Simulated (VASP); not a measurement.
# LiMg (P4/mmm) in VASP: further runs

One crystal, LiMg, is run at these levels: PBEsol; tasks: single point.

Program: VASP 6.6.1. These are calculated values, not measurements. Logs are shortened: lines on timing, memory, paths and dates and some standing lists are left out, and cuts for length are marked.

## (1) The cell of the first run

The structure is tetragonal, space group P4/mmm (No. 123). Conventional cell: a = 3.209 Å, b = 3.209 Å, c = 3.375 Å, α = 90.00°, β = 90.00°, γ = 90.00°. Li (site symmetry 4/mmm) is surrounded by 8 Mg at 2.83 Å and 4 Li at 3.21 Å. Mg (site symmetry 4/mmm) has 8 Li at 2.83 Å and 4 Mg at 3.21 Å as nearest neighbours.

The cell comes from a database or a generator and needn't be the stable form of this composition.

## (2) Single point, PBEsol (strain -0.050 along x and y, -0.050 along z, atoms carried along)

Contents of INCAR:

```
ALGO = Fast
EDIFF = 1E-6
ENCUT = 520
GGA = PS
ISIF = 2
ISMEAR = 0
LASPH = T
LCHARG = F
LREAL = F
LWAVE = F
NBANDS = 10
NELM = 80
PREC = Accurate
SIGMA = 0.15
```

Contents of KPOINTS:

```
k-points
0
Gamma
  14 14 14
```

Contents of POSCAR:

```
LiMg
1.0
    3.2092757500      0.0000000000      0.0000000000
    0.0000000000      3.2092757500      0.0000000000
    0.0000000000      0.0000000000      3.3749795000
Li Mg
1 1
Direct
    0.0000000000      0.0000000000      0.0000000000
    0.5000000000      0.5000000000      0.5000000000
```

Potentials or basis: VASP PAW PBE potentials, release 64 (Li_sv, Mg).

Command:

```bash
> cat potpaw_PBE.64/Li_sv/POTCAR potpaw_PBE.64/Mg/POTCAR > POTCAR
> mpirun -np 1 vasp_std > vasp.out
```

OUTCAR:

```text
EDIFF = 1E-6
   ENCUT = 520
   GGA = PS
   ISIF = 2
   ISMEAR = 0
   LASPH = T
   LREAL = F
   NELM = 80
   PREC = Accurate

 ion  position               nearest neighbor table
   1  0.000  0.000  0.000-   2 2.83   2 2.83   2 2.83   2 2.83   2 2.83   2 2.83   2 2.83   2 2.83

   2  0.500  0.500  0.500-   1 2.83   1 2.83   1 2.83   1 2.83   1 2.83   1 2.83   1 2.83   1 2.83

  LATTYP: Found a simple tetragonal cell.
 ALAT       =     3.2092757500
 C/A-ratio  =     1.0516327555

  Lattice vectors:

 A1 = (   3.2092757500,   0.0000000000,   0.0000000000)
 A2 = (   0.0000000000,   3.2092757500,   0.0000000000)
 A3 = (   0.0000000000,   0.0000000000,   3.3749795000)

Analysis of symmetry for initial positions (statically):
=====================================================================
 Subroutine PRICEL returns:
 Original cell was already a primitive cell.

 Routine SETGRP: Setting up the symmetry group for a
 simple tetragonal supercell.

 Subroutine GETGRP returns: Found 16 space group operations
 (whereof 16 operations were pure point group operations)
 out of a pool of 16 trial point group operations.

The static configuration has the point symmetry D_4h.

Analysis of symmetry for dynamics (positions and initial velocities):
=====================================================================
 Subroutine PRICEL returns:
 Original cell was already a primitive cell.

 Routine SETGRP: Setting up the symmetry group for a
 simple tetragonal supercell.

 Subroutine GETGRP returns: Found 16 space group operations
 (whereof 16 operations were pure point group operations)
 out of a pool of 16 trial point group operations.

The dynamic configuration has the point symmetry D_4h.

 Subroutine INISYM returns: Found 16 space group operations
 (whereof 16 operations are pure point group operations),
 and found     1 'primitive' translations

----------------------------------------------------------------------------------------

                                     Primitive cell

  volume of cell :      34.7604

  direct lattice vectors                    reciprocal lattice vectors
     3.209275750  0.000000000  0.000000000     0.311596783  0.000000000  0.000000000
     0.000000000  3.209275750  0.000000000     0.000000000  0.311596783  0.000000000
     0.000000000  0.000000000  3.374979500     0.000000000  0.000000000  0.296298096

  length of vectors
     3.209275750  3.209275750  3.374979500     0.311596783  0.311596783  0.296298096

  position of ions in fractional coordinates (direct lattice)
     0.000000000  0.000000000  0.000000000
     0.500000000  0.500000000  0.500000000

  ion indices of the primitive-cell ions
   primitive index   ion index
                 1           1
                 2           2

----------------------------------------------------------------------------------------

 KPOINTS: k-points

Automatic generation of k-mesh.
 Grid dimensions read from file:
 generate k-points for:   14   14   14

 Generating k-lattice:

  Cartesian coordinates                     Fractional coordinates (reciprocal lattice)
     0.022256913  0.000000000  0.000000000     0.071428571  0.000000000  0.000000000
     0.000000000  0.022256913  0.000000000     0.000000000  0.071428571  0.000000000
     0.000000000  0.000000000  0.021164150     0.000000000  0.000000000  0.071428571

  Length of vectors
     0.022256913  0.022256913  0.021164150

  Shift w.r.t. Gamma in fractional coordinates (k-lattice)
     0.000000000  0.000000000  0.000000000

 Subroutine IBZKPT returns following result:
 ===========================================

 Found    288 irreducible k-points:

 Following reciprocal coordinates:
            Coordinates               Weight
  0.000000  0.000000  0.000000      1.000000
  0.071429  0.000000  0.000000      4.000000
  0.142857  0.000000  0.000000      4.000000
  0.214286  0.000000  0.000000      4.000000
  0.285714  0.000000  0.000000      4.000000
  0.357143  0.000000  0.000000      4.000000
[... 16 lines left out ...]
  0.285714  0.214286  0.000000      8.000000
  0.357143  0.214286  0.000000      8.000000
 [... further k-points ...]
   k-points           NKPTS =    288   k-points in BZ     NKDIM =    288   number of bands    NBANDS=     10
   number of dos      NEDOS =    301   number of ions     NIONS =      2
   total plane-waves  NPLWV =  16128
   dimension x,y,z NGX =    24 NGY =   24 NGZ =   28
   dimension x,y,z NGXF=    48 NGYF=   48 NGZF=   56
   ions per type =               1   1
   NGX,Y,Z   is equivalent  to a cutoff of  12.43, 12.43, 13.79 a.u.
   NGXF,Y,Z  is equivalent  to a cutoff of  24.86, 24.86, 27.58 a.u.
 SYSTEM =  unknown system
   PREC   = accura    normal or accurate (medium, high low for compatibility)
   ISTART =      0    job   : 0-new  1-cont  2-samecut
   ICHARG =      2    charge: 1-file 2-atom 10-const
   ISPIN  =      1    spin polarized calculation?
   LNONCOLLINEAR =      F non collinear calculations
   LSORBIT =      F    spin-orbit coupling
   LASPH  =      T    aspherical Exc in radial PAW
   ENCUT  =  520.0 eV  38.22 Ry    6.18 a.u.   5.97  5.97  6.28*2*pi/ulx,y,z
   NELM   =     80;   NELMIN=  2; NELMDL= -5     # of ELM steps
   EDIFF  = 0.1E-05   stopping-criterion for ELM
   LREAL  =      F    real-space projection
   EDIFFG = 0.1E-04   stopping-criterion for IOM
   NSW    =      0    number of steps for IOM
   IBRION =     -1    ionic relax: 0-MD 1-quasi-New 2-CG
   NFREE  =      0    steps in history (QN), initial steepest desc. (CG)
   ISIF   =      2    stress and relaxation
   ISYM   =      2    0-nonsym 1-usesym 2-fastsym
   POTIM  = 0.5000    time-step for ionic-motion
   TEBEG  =    0.0;   TEEND  =   0.0 temperature during run
   PSTRESS=    0.0 pullay stress
   NELECT =       5.0000    total number of electrons
   NUPDOWN=      -1.0000    fix difference up-down
   EMIN   =  10.00;   EMAX   =-10.00  energy-range for DOS
   EFERMI =   0.00;   METHOD = LEGACY
   ISMEAR =     0;   SIGMA  =   0.15  broadening in eV -4-tet -1-fermi 0-gaus
   EFERMI_NEDOS =   21; number of points for ismear=-14 and -15
   IALGO  =     68    algorithm
   IMIX   =      4    mixing-type and parameters
     AMIX     =   0.40;   BMIX     =  1.00
     AMIX_MAG =   1.60;   BMIX_MAG =  1.00
  volume/ion in A,a.u.               =      17.38       117.29
  Fermi-wavevector in a.u.,A,eV,Ry     =   0.857768  1.620946 10.010700  0.735766
  Thomas-Fermi vector in A             =   1.974871
   LORBIT       =      0    0 simple, 1 ext, 2 COOP (PROOUT), +10 PAW based schemes
   GGA     = PS    functional components
   LHFCALC =     F    Hartree Fock is set to
   AEXX    =    0.0000 exact exchange contribution
   IVDW    =     0    specifies the selected vdW correction
   LEPSILON=     F    determine dielectric tensor
   LRPA    =     F    only Hartree local field effects (RPA)
 non-spin polarized calculation
 RMM-DIIS sequential band-by-band and
 Gauss-broadening in eV      SIGMA  =   0.15
  energy-cutoff  :      520.00
  volume of cell :       34.76
 maximum number of plane-waves:       954
 NGX is ok and might be reduce to    24
   NGX = 11   NGY = 11   NGZ = 13

 number of electron       4.9999988 magnetization

 Free energy of the ion-electron system (eV)
  ---------------------------------------------------
  ext. energy  EPLUGINS =         0.00000000
  ---------------------------------------------------
  free energy    TOTEN  =        -3.74689265 eV

  energy without entropy =       -3.73752460  energy(sigma->0) =       -3.74220863

 E-fermi :   2.3953     XC(G=0):  -8.5156

 val. band max:        2.3897542565   @ k =   0.3571   0.0714   0.2857
 cond. band min:       2.4197406738   @ k =   0.4286   0.2143   0.4286
 fundamental gap:      0.0299864173
 Fermi energy:         2.3953259952

 k-point     1 :       0.0000    0.0000    0.0000
  band No.  band energies     occupation
      1     -42.8303      2.00000
      2      -3.5418      2.00000
      3       7.1873      0.00000
      4       8.3079      0.00000
      5       8.5022      0.00000
      6       8.5022      0.00000
      7       8.9907      0.00000
      8      16.0810      0.00000
      9      19.9567      0.00000
     10      19.9838      0.00000

 k-point     2 :       0.0714    0.0000    0.0000
  band No.  band energies     occupation
      1     -42.8300      2.00000
      2      -3.4774      2.00000
      3       7.0968      0.00000
      4       7.2529      0.00000
      5       8.5275      0.00000
      6       8.5667      0.00000
      7      10.2656      0.00000
      8      16.1467      0.00000
      9      18.5250      0.00000
     10      19.7961      0.00000

 k-point     3 :       0.1429    0.0000    0.0000
  band No.  band energies     occupation
      1     -42.8294      2.00000
      2      -3.2850      2.00000
      3       5.6392      0.00000
      4       7.4490      0.00000
      5       8.7385      0.00000
      6       8.7600      0.00000
      7      11.7359      0.00000
      8      16.3283      0.00000
      9      16.9744      0.00000
     10      18.1787      0.00000

 k-point     4 :       0.2143    0.0000    0.0000
  band No.  band energies     occupation
      1     -42.8286      2.00000
      2      -2.9672      2.00000
      3       4.2618      0.00000
      4       7.7739      0.00000
      5       9.0796      0.00000
      6       9.0886      0.00000
      7      12.9914      0.00000
      8      15.4832      0.00000
      9      16.4784      0.00000
     10      16.7468      0.00000

 k-point     5 :       0.2857    0.0000    0.0000
  band No.  band energies     occupation
      1     -42.8275      2.00000
      2      -2.5289      2.00000
      3       2.9909      0.00000
      4       8.2233      0.00000
      5       9.5200      0.00000
      6       9.5702      0.00000
      7      13.8716      0.00000
      8      14.1078      0.00000
      9      15.4060      0.00000
     10      15.8566      0.00000

 k-point     6 :       0.3571    0.0000    0.0000
  band No.  band energies     occupation
      1     -42.8266      2.00000
      2      -1.9837      2.00000
      3       1.8477      2.00000
      4       8.7839      0.00000
      5      10.0650      0.00000
      6      10.1639      0.00000
      7      12.8792      0.00000
      8      14.2072      0.00000
      9      14.3548      0.00000
     10      14.6923      0.00000
[... 183 lines left out ...]
 k-point    21 :       0.5000    0.1429    0.0000
  band No.  band energies     occupation
      1     -42.8251      2.00000
      2      -0.7078      2.00000
      3       0.5771      2.00000
      4       9.0841      0.00000
      5       9.2103      0.00000
      6      10.0705      0.00000
      7      11.5860      0.00000
      8      12.6433      0.00000
      9      14.4940      0.00000
     10      17.3063      0.00000

 k-point    22 :       0.2143    0.2143    0.0000
  band No.  band energies     occupation
      1     -42.8268      2.00000
      2      -2.3865      2.00000
      3       4.1560      0.00000
      4       5.7535      0.00000
      5       8.3671      0.00000
      6      11.3996      0.00000
      7      12.5333      0.00000
      8      15.2966      0.00000
      9      15.8726      0.00000
     10      16.3296      0.00000

 k-point    23 :       0.2857    0.2143    0.0000
  band No.  band energies     occupation
      1     -42.8259      2.00000
      2      -1.9430      2.00000
      3       3.3104      0.00000
      4       5.8079      0.00000
      5       8.8223      0.00000
      6      11.1268      0.00000
      7      11.9119      0.00000
      8      14.6909      0.00000
      9      15.7210      0.00000
     10      16.5834      0.00000

 k-point    24 :       0.3571    0.2143    0.0000
  band No.  band energies     occupation
      1     -42.8250      2.00000
      2      -1.3885      2.00000
      3       2.2796      1.72479
      4       6.2915      0.00000
      5       9.3920      0.00000
      6       9.9097      0.00000
      7      12.3446      0.00000
      8      13.4619      0.00000
      9      15.4521      0.00000
     10      17.1657      0.00000

 [... further k-points ...]

------------------------ aborting loop because EDIFF is reached ----------------------------------------

  FORCE on cell =-STRESS in cart. coord.  units (eV):
  Direction    XX          YY          ZZ          XY          YZ          ZX
  --------------------------------------------------------------------------------------
  -------------------------------------------------------------------------------------
  Total        1.0842163      1.0842163      0.8047529      0.0000000     -0.0000000      0.0000000
  in kB       49.9736768     49.9736768     37.0926569      0.0000000     -0.0000000      0.0000000
  external PRESSURE =      45.6800035 kB  Pullay stress =       0.0000000 kB

 VOLUME and BASIS-vectors are now :
 -----------------------------------------------------------------------------
  energy-cutoff  :      520.00
  volume of cell :       34.76
      direct lattice vectors                 reciprocal lattice vectors
     3.209275750  0.000000000  0.000000000     0.311596783  0.000000000  0.000000000
     0.000000000  3.209275750  0.000000000     0.000000000  0.311596783  0.000000000
     0.000000000  0.000000000  3.374979500     0.000000000  0.000000000  0.296298096

 POSITION                                       TOTAL-FORCE (eV/Angst)
 -----------------------------------------------------------------------------------
      0.00000      0.00000      0.00000         0.000000      0.000000      0.000000
      1.60464      1.60464      1.68749         0.000000      0.000000      0.000000
 -----------------------------------------------------------------------------------
    total drift:                                0.000000      0.000000      0.000000

  FREE ENERGIE OF THE ION-ELECTRON SYSTEM (eV)
  ---------------------------------------------------
  free  energy   TOTEN  =        -3.7468926542 eV

  energy  without entropy=       -3.7375245970  energy(sigma->0) =       -3.74220863
```

It took 48 s on 1 thread of Intel Xeon Platinum 8259CL at 2.50GHz (Skylake/Cascade Lake), shared host; peak memory 0.22 GiB.

What came out:

| Quantity | Value |
| --- | --- |
| Free energy | -3.7469 eV |
| Band gap on the k mesh | none (metal or under the smearing width) |

Levels at points of the mesh, in eV from the Fermi level:
```tsv
k point	band 1	band 2	band 3	band 4	band 5	band 6
(0.00, 0.00, 0.00)	-45.23	-5.94	4.79	5.91	6.11	6.11
(0.50, 0.00, 0.00)	-45.22	-3.40	-2.01	7.39	8.60	8.77
(0.50, 0.50, 0.00)	-45.22	-0.46	-0.46	1.00	2.55	10.37
(0.00, 0.00, 0.50)	-45.22	-3.78	-2.21	8.35	8.35	8.93
(0.50, 0.00, 0.50)	-45.22	-0.77	-0.69	0.52	2.38	11.20
(0.50, 0.50, 0.50)	-45.21	2.37	2.37	2.40	2.90	2.90
```

Caveat: the cutoff is under 1.25 times the usual one of these potentials, so pressure, stress and relaxed cells hold a basis-set (Pulay) error; the PAW data sets were made with another functional, which shifts forces and pressure a little.

(Continued in part 2 of 3.)
